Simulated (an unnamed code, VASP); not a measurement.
**One calculation of KCaF3, two programs**

The input INCAR:

```
SYSTEM = KCaF3
PREC = Accurate
ENCUT = 520
EDIFF = 1E-7
ISMEAR = 0
SIGMA = 0.05
LREAL = .False.
LASPH = .True.
NELM = 100
ALGO = Normal
ISIF = 2
LWAVE = .False.
LCHARG = .True.
LELF = .True.
LVHAR = .True.
NBANDS = 28
```

KPOINTS

```
regular mesh
0
Gamma
  6 6 6
  0 0 0
```

File POSCAR:

```
KCaF3
1.0
    4.4817260000      0.0000000000      0.0000000000
    0.0000000000      4.4817260000      0.0000000000
    0.0000000000      0.0000000000      4.4817260000
K Ca F
1 1 3
Direct
    0.5000000000      0.5000000000      0.5000000000
    0.0000000000      0.0000000000      0.0000000000
    0.0032205799      0.5032205799      0.0032205799
    0.0032205799      0.0032205799      0.5032205799
    0.5032205799      0.0032205799      0.0032205799
```

Input for the unnamed code:

```yaml
crystal:
  lattice:
    - [4.481726, 0.0, 0.0]
    - [0.0, 4.481726, 0.0]
    - [0.0, 0.0, 4.481726]
  atoms:
    - { symbol: K, position: [0.5, 0.5, 0.5] }
    - { symbol: Ca, position: [0.0, 0.0, 0.0] }
    - { symbol: F, position: [0.0032205799, 0.5032205799, 0.0032205799] }
    - { symbol: F, position: [0.0032205799, 0.0032205799, 0.5032205799] }
    - { symbol: F, position: [0.5032205799, 0.0032205799, 0.0032205799] }
basis:
  ecutwfc: 420
kpoints:
  mp_grid: { grid: [6, 6, 6] }
hamiltonian:
  xc: lda
scf:
  occupations: { method: gaussian, width: 0.05 }
output:
  forces: true
  stress: true
  eigenvalues: true
```

Change from the starting cell: all F atoms moved +0.025 Å, as atom 3 along Cartesian [1 1 1].

Alike in both runs: task single point; functional LDA; k mesh 6 × 6 × 6; occupations gaussian, width 0.05 eV; no spin polarisation.

|  | VASP | unnamed code |
| --- | --- | --- |
| version | VASP 6.6.1 | unnamed code |
| potentials or method | VASP PAW LDA potentials, release 64 (K_sv, Ca_sv, F) | scalar-relativistic, plane waves, PAW |
| plane-wave cutoff (eV) | 520 | 420 |
| valence electrons in the cell | 40 | 40 |

```csv
,VASP,unnamed code,unnamed code less VASP
gap on the k mesh at the Fermi level (eV),5.79,5.81,+0.017
least direct gap on the mesh (eV),5.97,5.99,+0.022
pressure (GPa),-5.1,-5.3,-0.21
rms of the force components (eV/Å),0.057,0.053,-0.0037
```

Atom by atom the forces differ by 0.004 eV/Å (rms over components).

A k mesh can miss the band edges.
